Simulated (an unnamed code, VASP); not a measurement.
# CoGe in two plane-wave programs, part 2 of 2

Aim: how closely do two programs agree when they are given the same cell, functional and k mesh? The cell is taken from a series of runs on this material, whose earlier steps may have relaxed, scaled, displaced or heated it; both programs get it as it stands.

VASP 6.6.1 and the unnamed code.

So far: Set-up; VASP: relaxation of cell and atoms, PBE.

**3. The unnamed code: relaxation of cell and atoms, PBE**

Level of this step: the unnamed code beside VASP: Kohn-Sham DFT, plane waves, PBE (unnamed code).

The unnamed code runs on its default PAW (the set named soft_2) files.

The same cell, functional, mesh and smearing now go to the unnamed code.

input.yaml reads:

```yaml
crystal:
  lattice:
    - [4.634, 0.0, 0.0]
    - [0.0, 4.634, 0.0]
    - [0.0, 0.0, 4.634]
  atoms:
    - { symbol: Co, position: [0.13683062, 0.13683062, 0.13683062] }
    - { symbol: Co, position: [0.36316938, 0.86316938, 0.63683062] }
    - { symbol: Co, position: [0.63683062, 0.36316938, 0.86316938] }
    - { symbol: Co, position: [0.86316938, 0.63683062, 0.36316938] }
    - { symbol: Ge, position: [0.83980821, 0.83980821, 0.83980821] }
    - { symbol: Ge, position: [0.66019179, 0.16019179, 0.33980821] }
    - { symbol: Ge, position: [0.33980821, 0.66019179, 0.16019179] }
    - { symbol: Ge, position: [0.16019179, 0.33980821, 0.66019179] }
kpoints:
  mp_grid: { grid: [7, 7, 7] }
scf:
  occupations: { method: fermi_dirac, width: 0.1 }
hamiltonian:
  xc: pbe
  pseudopotentials: { kind: paw }
output:
  forces: true
  stress: true
basis:
  ecutwfc: 800
relax:
  f_tol: 0.01
  max_steps: 60
  cell: {}
```

The run is started by

```console
> dft run input.yaml --threads 1 --pin off --max-ram 3584MiB --backend cpu --events-out ev --progress --plain --runs-dir out
```

Numbers of over 12 decimals in the logs are rounded to 6 here.

The program printed:

```text
Engine: dft, x86_64-unknown-linux-gnu
Pseudopotentials: kind: paw
Pseudopotential: Co, paw, valence charge 17, recommended cutoff 420 eV (normal), Co.paw
Pseudopotential: Ge, paw, valence charge 14, recommended cutoff 420 eV (normal), Ge.paw
Functional definition: PBE
  parameter kappa = 0.804
  parameter beta = 0.066725
  exchange = pbe_x(kappa = kappa, mu = beta*pi^2/3)
  correlation = pbe_c(beta = beta)
Crystal: 8 atoms, lattice volume = 99.510 Å³
Basis set: ecut = 800 eV, 5137 PW (Γ), exchange–correlation on 90×90×90 points (8 copies of the dense FFT grid, shifted against one another)
Bands: 75, of which v1, the nominal top of the filled ones, is band 62 counted from 1 (61 counted from 0)
Symmetry: 12 space group operations
Space group: P213 (ITA 198), of the structure as read, at distance tolerance 4.6e-5 Å
k-points: 24 of 343 (time reversal used)
Non-local potential: Co, projectors of the file, l = 0: 3, l = 1: 2, l = 2: 3, l = 3: 1
Non-local potential: Ge, projectors of the file, l = 0: 2, l = 1: 2, l = 2: 3, l = 3: 1
PAW form: soft (Blöchl's): semilocal exchange-correlation on the pseudo side does not see the compensation charge
PAW one-centre angular grid: Co, 590 points (default); XC on 64 Gauss nodes
PAW one-centre angular grid: Ge, 590 points (default); XC on 64 Gauss nodes
Initial density: superposition of atomic densities (neutral atoms: chi_scale 0, normalization atom), corrected by the library's trained network
Initial wavefunctions: pseudopotential atomic-orbital guess
Functional: x = pbe(κ = 0.804, μ = 0.219515), c = pbe(β = 0.066725)
SCF iter   1: F=—  HF=-37686.155614 eV  |F-HF|=—  |Δ(HF+E_count)|=         —  Δρ=6.46e-3  dr2=8.57e-3  ethr=1.77e-3  ⟨swp⟩=5.4  Hψ=5711  notcnv=0  defer=41
preconditioner: auto → Kerker (q_TF=auto, 2.830 Å⁻¹)  [metal: Δε(μ)=0.140 eV  Ē_g=16.525 eV  σ=0.100 eV  W_gap=0.34  n_scr=32 (ndim 8)  ℏωp=35.7 eV  f_vac=0.000  D(μ)=3.13/eV (n_scr^D=26)]
SCF iter   2: F=—  HF=-37686.154201 eV  |F-HF|=—  |Δ(HF+E_count)|=   1.41e-3  Δρ=2.54e-3  dr2=1.55e-3  ethr=6.91e-6  ⟨swp⟩=2.9  Hψ=3822  notcnv=0  defer=41
SCF iter   3: F=—  HF=-37686.154321 eV  |F-HF|=—  |Δ(HF+E_count)|=   1.21e-4  Δρ=6.96e-4  dr2=2.61e-4  ethr=1.25e-6  ⟨swp⟩=2.9  Hψ=3283  notcnv=0  defer=41
SCF iter   4: F=—  HF=-37686.154390 eV  |F-HF|=—  |Δ(HF+E_count)|=   6.89e-5  Δρ=2.12e-4  dr2=2.64e-5  ethr=2.10e-7  ⟨swp⟩=2.5  Hψ=2655  notcnv=0  defer=41
SCF iter   5: F=—  HF=-37686.154304 eV  |F-HF|=—  |Δ(HF+E_count)|=   8.58e-5  Δρ=7.27e-5  dr2=4.33e-6  ethr=2.13e-8  ⟨swp⟩=2.0  Hψ=2616  notcnv=0  defer=41
SCF iter   6: F=—  HF=-37686.154304 eV  |F-HF|=—  |Δ(HF+E_count)|=   3.92e-7  Δρ=2.24e-5  dr2=4.00e-7  ethr=3.49e-9  ⟨swp⟩=2.1  Hψ=2468  notcnv=0  defer=41
SCF iter   7: F=-37686.154304 eV  HF=-37686.154304 eV  |F-HF|=2.17e-8  |Δ(HF+E_count)|=   1.34e-7  Δρ=7.29e-6  dr2=3.40e-8  ethr=8.06e-11  ⟨swp⟩=4.0  Hψ=6014  notcnv=0
SCF 1 converged in 7 iterations: F = -37686.154304 eV  dr2 = 3.40e-8
  greatest PAW one-centre occupation: 1.001 electrons in one spin orbital (limit 2), on the Co atom at site 3 (counted from 0), in its partial waves of l = 1
relax step   1: F+E_penalty+E_count = -37686.15430393 eV  Δ(F+E_penalty+E_count) = +0.000e0 eV  max|allowed force component| = 1.892e-2 eV/Å  Δτ_max = 0.0000 Å  P = +0.149 GPa  Ω = 99.510 Å³  (7 SCF iters, dr2 threshold 1.00e-7 eV, accepted)
[...]
relax step   2: F+E_penalty+E_count = -37686.15468942 eV  Δ(F+E_penalty+E_count) = -3.855e-4 eV  max|allowed force component| = 1.693e-2 eV/Å  Δτ_max = 0.0019 Å  P = +0.016 GPa  Ω = 99.616 Å³  energy of the carried Pulay correction = -2.659e-6 eV  (6 SCF iters, dr2 threshold 5.52e-8 eV, accepted)
[...]
relax step   3: F+E_penalty+E_count = -37686.15525408 eV  Δ(F+E_penalty+E_count) = -5.647e-4 eV  max|allowed force component| = 4.110e-3 eV/Å  Δτ_max = 0.0076 Å  P = +0.032 GPa  Ω = 99.724 Å³  energy of the carried Pulay correction = -5.407e-6 eV  (7 SCF iters, dr2 threshold 1.79e-8 eV, accepted)
[...]
relax step   4: F+E_penalty+E_count = -37686.15525890 eV  Δ(F+E_penalty+E_count) = -4.817e-6 eV  max|allowed force component| = 4.111e-3 eV/Å  Δτ_max = 0.0000 Å  P = +0.032 GPa  Ω = 99.724 Å³  stress off target by 3.20e-2 GPa  SCF on the basis re-selected at this cell (its energy is not comparable with the rows above)  (8 SCF iters)
basis re-selected at this cell: Δ(F+E_penalty+E_count) = -4.817e-6 eV, ΔP = -0.000 GPa vs the last step (what re-selecting the basis moved, of the pressure what is left beyond the Pulay correction that the steps carried, after the strain that the cell walked since its last selection, with what the two solves' SCF thresholds leave and, on support functions, any second-order correction that the steps lacked; it is no m [...]
SCF converged after 8 iterations
Free energy (F): -37686.155259 eV
Harris-Foulkes:  -37686.155259 eV  (|F-HF|=2.18e-11)
Internal energy: -37686.033114 eV  (E = F + TS)
E sigma→0 (E₀):  -37686.094186 eV
Entropy (-TS):   -0.122145 eV (-15.268 meV/atom)
Fermi energy:    17.113722 eV
--- Per-component energies (eV) ---
  E_band       = -1205.652605
  E_kinetic    = 2274.340769
  E_local      = -19655.734905  (includes V_loc(G=0)·N_el)
  E_nonlocal   = 3517.141756
  E_hartree    = 8491.958791
  E_xc         = -942.143357
  E_vxc        = -1085.012169  (∫ρ·V_xc dr)
  E_paw        = -14159.367825  (= ΣΔE_a)
  E_vpaw       = -3240.305721  (= ΣTr[D̂ρ^β])
  E_aug_tail   = 0.000071  (compensation charges beyond the density's cutoff)
  E_ewald      = -17212.228414
  E_smearing   = -0.122145  (= −TS)
  E_closure    = 0.000000  (closes the sum)
  Σ components = -37686.155259   (vs F -37686.155259, Δ=0.00e0)
--- Forces (eV/Å), atoms counted from 1 ---
  atom   1  Co    -0.00149418    -0.00149418    -0.00149418
  atom   2  Co     0.00149418     0.00149418    -0.00149418
  atom   3  Co    -0.00149418     0.00149418     0.00149418
  atom   4  Co     0.00149418    -0.00149418     0.00149418
  atom   5  Ge     0.00411137     0.00411137     0.00411137
  atom   6  Ge    -0.00411137    -0.00411137     0.00411137
  atom   7  Ge     0.00411137    -0.00411137    -0.00411137
  atom   8  Ge    -0.00411137     0.00411137    -0.00411137
  max |Σ_I F_I| component: 8.33e-17 eV/Å
--- Stress (GPa, compression-positive) ---
        0.031985       0.000000       0.000000
        0.000000       0.031985      -0.000000
        0.000000      -0.000000       0.031985
  P = ⅓ Tr σ = 0.0320 GPa (0.320 kbar)
--- Relaxed structure (3 steps of the walk, 3 accepted, 1 SCFs on fresh bases) ---
  F+E_penalty+E_count = -37686.15525890 eV   max|allowed force component| = 4.111e-3 eV/Å   (the final SCF, on the basis selected at the relaxed cell)
  cell:  # Å, volume = 99.7245 Å³
    - [4.637322, 0, 0]
    - [0, 4.637322, 0]
    - [0, 0, 4.637322]
  atoms:
    - { symbol: Co, position: [0.135649, 0.135649, 0.135649] }
    - { symbol: Co, position: [0.364351, 0.864351, 0.635649] }
    - { symbol: Co, position: [0.635649, 0.364351, 0.864351] }
    - { symbol: Co, position: [0.864351, 0.635649, 0.364351] }
    - { symbol: Ge, position: [0.839269, 0.839269, 0.839269] }
    - { symbol: Ge, position: [0.660731, 0.160731, 0.339269] }
    - { symbol: Ge, position: [0.339269, 0.660731, 0.160731] }
    - { symbol: Ge, position: [0.160731, 0.339269, 0.660731] }
```

It took 97 s on 1 thread of Intel Xeon Platinum 8488C (Sapphire Rapids), shared host; peak memory 0.73 GiB.

**4. Side by side**

Known differences besides the potentials themselves: the data sets hold 124 valence electrons in the unnamed code (on its default PAW (the set named soft_2) files) and 92 in VASP; the cutoff is 800 eV in the unnamed code and 600 eV in VASP; the unnamed code adds a Pulay correction to the stress that steers its cell, VASP none. Total energies have different zeros and are not compared.

The two programs side by side:

```csv
quantity,unnamed code,VASP,difference
volume (Å³),99.72,99.82,-0.09 %
"edge a after relaxation, in the typed setting (Å)",4.637,4.639,-0.03 %
```

**5. Results**

```
difference in volume (relaxation of cell and atoms, PBE) : -0.093 %
```

In words: The difference in volume is -0.093 % (relaxation of cell and atoms, PBE), within the 1.2 % picked in this series as the mark of a large difference, as far as the stopping tolerances let one tell. The data sets hold unlike numbers of valence electrons (124 in the unnamed code and 92 in VASP), so part of the differences may come from the potentials. Such differences can come from data sets, numerical settings and the points named under the comparisons, not from the functional's error against experiment.

[Lines on the potential files, build, host, timing and source positions are cut from VASP's logs without a mark.]

[Logs are printed without paths, hosts, clocks, repeated set-up lines and the standing remarks that a program may print on its own settings, such as how far it seeks lower states.]

[Hosts, paths, dates, database ids (printed as entryN), source tags and the programs' standing remarks are cut or masked in the printed files.]

[VASP runs that did not converge can be left out without a line of their own.]
